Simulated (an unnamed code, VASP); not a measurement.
## Cross-check of KMgF3 (Pm-3m) between VASP and the unnamed code

Aim: how closely do two programs agree when they are given the same cell, functional and k mesh? The cell is taken from a series of runs on this material, whose earlier steps may have relaxed, scaled, displaced or heated it; both programs get it as it stands.

Calculated with the unnamed code; plane waves, with VASP 6.6.1 beside it; HSE06.

## (1) Starting point

Symmetry: Pm-3m, No. 221, cubic system. The conventional cell has a = 3.992 Å, b = 3.992 Å, c = 3.992 Å, α = 90.00°, β = 90.00°, γ = 90.00°. Nearest to K lie 12 F at 2.82 Å. Mg has 6 F at 2.00 Å nearest. F has 2 Mg at 2.00 Å and 4 K at 2.82 Å nearest. Farther neighbours and most contacts between anions are not listed.

Structure file:

```cif
data_structure
_symmetry_space_group_name_H-M 'P 1'
_symmetry_Int_Tables_number 1
_cell_length_a 3.9921
_cell_length_b 3.9921
_cell_length_c 3.9921
_cell_angle_alpha 90.000
_cell_angle_beta 90.000
_cell_angle_gamma 90.000
_cell_volume 63.62
loop_
_atom_site_label
_atom_site_type_symbol
_atom_site_fract_x
_atom_site_fract_y
_atom_site_fract_z
_atom_site_occupancy
K1 K 0.50000 0.50000 0.50000 1
Mg2 Mg 0.00000 0.00000 0.00000 1
F3 F 0.00000 0.50000 0.00000 1
F4 F 0.00000 0.00000 0.50000 1
F5 F 0.50000 0.00000 0.00000 1
```

## (2) VASP: single point, HSE06

A single point takes one fixed geometry, so differences don't come from the geometry; what else differs is listed under the comparison.

Lines of VASP's logs that name or quote its potential files are left out.

The run reads the wave functions of an earlier VASP run, which isn't shown here.

Contents of INCAR:

```
SYSTEM = KMgF3
PREC = Accurate
ENCUT = 520
EDIFF = 1E-06
NELM = 100
ISMEAR = -1
SIGMA = 0.01
LREAL = .FALSE.
ALGO = Normal
LHFCALC = .TRUE.
AEXX = 0.25
GGA = PE
HFSCREEN = 0.208
LASPH = .TRUE.
NBANDS = 22
PRECFOCK = Fast
LORBIT = 11
LWAVE = .FALSE.
LCHARG = .FALSE.
KPAR = 8
ISIF = 2
```

Contents of POSCAR:

```
KMgF3
1.0
    3.9921374868      0.0000000000      0.0000000000
    0.0000000000      3.9921374868      0.0000000000
    0.0000000000      0.0000000000      3.9921374868
K Mg F
1 1 3
Direct
    0.5000000000      0.5000000000      0.5000000000
    0.0000000000      0.0000000000      0.0000000000
    0.0000000000      0.5000000000      0.0000000000
    0.0000000000      0.0000000000      0.5000000000
    0.5000000000      0.0000000000      0.0000000000
```

Contents of KPOINTS:

```
Automatic mesh
0
Gamma
5 5 5
0 0 0
```

Potentials, in the order of the species: K_sv, Mg and F (PBE family, release 64).

On the command line:

```bash
> mpirun -np 8 vasp_std
```

Numbers of over 12 decimals in the logs are rounded to 6 here.

The program printed:

```text
[banner, memory and clock lines left out]
running    8 mpi-ranks, on    1 nodes
 distrk:  each k-point on    1 cores,    8 groups
 distr:  one band on    1 cores,    1 groups

 POSCAR found type information on POSCAR K MgF
 POSCAR found :  3 types and       5 ions
|                                                                             |
|           W    W    AA    RRRRR   N    N  II  N    N   GGGG   !!!           |
|           W    W   A  A   R    R  NN   N  II  NN   N  G    G  !!!           |
|           W    W  A    A  R    R  N N  N  II  N N  N  G       !!!           |
|           W WW W  AAAAAA  RRRRR   N  N N  II  N  N N  G  GGG   !            |
|           WW  WW  A    A  R   R   N   NN  II  N   NN  G    G                |
|           W    W  A    A  R    R  N    N  II  N    N   GGGG   !!!           |
|                                                                             |
|     For optimal performance we recommend to set                             |
|       NCORE = 2 up to number-of-cores-per-socket                            |
|     NCORE specifies how many cores store one orbital (NPAR=cpu/NCORE).      |
|     This setting can greatly improve the performance of VASP for DFT.       |
|     The default, NCORE=1 might be grossly inefficient on modern             |
|     multi-core architectures or massively parallel machines. Do your        |
|     Unfortunately you need to use the default for GW and RPA                |
|     calculations (for HF NCORE is supported but not extensively tested      |
|     yet).                                                                   |
|                                                                             |

 LDA part: xc-table for (Slater+PW92), standard interpolation
 found WAVECAR, reading the header
 POSCAR, INCAR and KPOINTS ok, starting setup
 FFT: planning ... GRIDC
 FFT: planning ... GRID_SOFT
 FFT: planning ... GRID
 reading WAVECAR
 the WAVECAR file was read successfully
 initial charge from wavefunction
 entering main loop
       N       E                     dE             d eps       ncg     rms          rms(c)
DAV:   1    -0.295457060572E+02   -0.29546E+02   -0.49771E-01   452   0.684E+00    0.143E+00
DAV:   2    -0.295432980795E+02    0.24080E-02   -0.31687E-02   532   0.137E+00    0.830E-01
DAV:   3    -0.295412899216E+02    0.20082E-02   -0.79804E-03   520   0.621E-01    0.459E-01
DAV:   4    -0.295410494358E+02    0.24049E-03   -0.38440E-04   518   0.149E-01    0.276E-01
DAV:   5    -0.295408763069E+02    0.17313E-03   -0.11518E-04   590   0.106E-01    0.159E-01
DAV:   6    -0.295408254896E+02    0.50817E-04   -0.30952E-05   534   0.580E-02    0.933E-02
DAV:   7    -0.295408079248E+02    0.17565E-04   -0.62956E-06   536   0.271E-02    0.554E-02
DAV:   8    -0.295408021597E+02    0.57651E-05   -0.28337E-06   472   0.165E-02    0.333E-02
DAV:   9    -0.295408005899E+02    0.15698E-05   -0.10342E-06   358   0.107E-02    0.205E-02
DAV:  10    -0.295408000707E+02    0.51921E-06   -0.49724E-07   334   0.752E-03
   1 F= -.29540800E+02 E0= -.29540800E+02  d E =-.646118E-12
```

OUTCAR, selected parts (step 2):

```text
ion  position               nearest neighbor table
   1  0.500  0.500  0.500-   3 2.82   4 2.82   5 2.82   3 2.82   5 2.82   4 2.82   5 2.82   5 2.82
                             3 2.82   4 2.82   3 2.82   4 2.82   2 3.46   2 3.46   2 3.46   2 3.46
   2  0.000  0.000  0.000-   3 2.00   4 2.00   5 2.00   4 2.00   3 2.00   5 2.00   1 3.46   1 3.46
                             1 3.46   1 3.46   1 3.46   1 3.46   1 3.46   1 3.46
   3  0.000  0.500  0.000-   2 2.00   2 2.00   1 2.82   1 2.82   1 2.82   1 2.82
   4  0.000  0.000  0.500-   2 2.00   2 2.00   1 2.82   1 2.82   1 2.82   1 2.82
   5  0.500  0.000  0.000-   2 2.00   2 2.00   1 2.82   1 2.82   1 2.82   1 2.82

  LATTYP: Found a simple cubic cell.
 ALAT       =     3.9921374868

 Subroutine GETGRP returns: Found 48 space group operations
 (whereof 48 operations were pure point group operations)

The static configuration has the point symmetry O_h .

 Found     10 irreducible k-points:

   k-points           NKPTS =     10   k-points in BZ     NKDIM =    125   number of bands    NBANDS=     22

   dimension x,y,z NGX =    30 NGY =   30 NGZ =   30
   dimension x,y,z NGXF=    60 NGYF=   60 NGZF=   60

   ENCUT  =  520.0 eV  38.22 Ry    6.18 a.u.   7.42  7.42  7.42*2*pi/ulx,y,z

   NELECT =      32.0000    total number of electrons

 k-points in reciprocal lattice and weights: Automatic mesh
   0.00000000  0.00000000  0.00000000       0.008
   0.20000000  0.00000000  0.00000000       0.048
   0.40000000  0.00000000  0.00000000       0.048
   0.20000000  0.20000000  0.00000000       0.096
   0.40000000  0.20000000  0.00000000       0.192
   0.40000000  0.40000000  0.00000000       0.096
   0.20000000  0.20000000  0.20000000       0.064
   0.40000000  0.20000000  0.20000000       0.192
   0.40000000  0.40000000  0.20000000       0.192
   0.40000000  0.40000000  0.40000000       0.064

  exchange ACFDT corr.  =         0.00000000  see jH, gK, PRB 81, 115126

 average (electrostatic) potential at core
       1 -29.8135       2 -34.1561       3 -70.3205       4 -70.3205       5 -70.3205

 E-fermi :  -3.1466

 k-point     1 :       0.0000    0.0000    0.0000
  band No.  band energies     occupation
    ...
     12      -3.9875      2.00000
     13      -3.9875      2.00000
     14      -3.6335      2.00000
     15      -3.6335      2.00000
     16      -3.6335      2.00000
     17       6.1657      0.00000
     18       9.0624      0.00000
     19       9.0624      0.00000
     20      11.3949      0.00000
     21      11.3949      0.00000
    ...

 k-point     2 :       0.2000    0.0000    0.0000
  band No.  band energies     occupation
    ...
     12      -4.0641      2.00000
     13      -4.0641      2.00000
     14      -3.9888      2.00000
     15      -3.7118      2.00000
     16      -3.7118      2.00000
     17       6.8533      0.00000
     18       9.4210      0.00000
     19       9.4743      0.00000
     20      11.5943      0.00000
     21      11.6153      0.00000
    ...

 k-point     3 :       0.4000    0.0000    0.0000
  band No.  band energies     occupation
    ...
     12      -4.1974      2.00000
     13      -4.1974      2.00000
     14      -4.1961      2.00000
     15      -3.8356      2.00000
     16      -3.8356      2.00000
     17       8.4242      0.00000
     18       9.7759      0.00000
     19      10.0523      0.00000
     20      11.9869      0.00000
     21      11.9869      0.00000
    ...

  Total        0.2326273      0.2326273      0.2326273      0.0000000     -0.0000000      0.0000000
  in kB        5.8580736      5.8580736      5.8580736      0.0000000     -0.0000000      0.0000000
  external PRESSURE =       5.8580736 kB  Pullay stress =       0.0000000 kB

  energy-cutoff  :      520.00
  volume of cell :       63.62
      direct lattice vectors                 reciprocal lattice vectors
     3.992137487  0.000000000  0.000000000     0.250492375  0.000000000  0.000000000
     0.000000000  3.992137487  0.000000000     0.000000000  0.250492375  0.000000000
     0.000000000  0.000000000  3.992137487     0.000000000  0.000000000  0.250492375

 POSITION                                       TOTAL-FORCE (eV/Angst)
 -----------------------------------------------------------------------------------
      1.99607      1.99607      1.99607         0.000000      0.000000      0.000000
      0.00000      0.00000      0.00000         0.000000      0.000000      0.000000
      0.00000      1.99607      0.00000         0.000000      0.000000      0.000000
      0.00000      0.00000      1.99607         0.000000      0.000000      0.000000
      1.99607      0.00000      0.00000         0.000000      0.000000      0.000000
 -----------------------------------------------------------------------------------
    total drift:                                0.000000     -0.000000     -0.000000

  FREE ENERGIE OF THE ION-ELECTRON SYSTEM (eV)
  ---------------------------------------------------
  free  energy   TOTEN  =       -29.5408000707 eV

  energy  without entropy=      -29.5408000707  energy(sigma->0) =      -29.54080007

 total charge
# of ion       s       p       d       tot
------------------------------------------
    1        1.957   5.638   0.020   7.615
    2        0.120   0.155   0.075   0.350
    3        1.739   4.442   0.000   6.181
    4        1.739   4.442   0.000   6.181
    5        1.739   4.442   0.000   6.181
--------------------------------------------------
tot          7.293  19.118   0.095  26.507

[... 3 further parts left out ...]
```

The run ends at a pressure of 0.59 GPa.

(Part 1 of 2 ends here.)

[Lines on the potential files, build, host, timing and source positions are cut from VASP's logs without a mark.]

[Logs are printed without paths, hosts, clocks, repeated set-up lines and the standing remarks that a program may print on its own settings, such as how far it seeks lower states.]

[Hosts, paths, dates, database ids (printed as entryN), source tags and the programs' standing remarks are cut or masked in the printed files.]

[VASP runs that did not converge can be left out without a line of their own.]
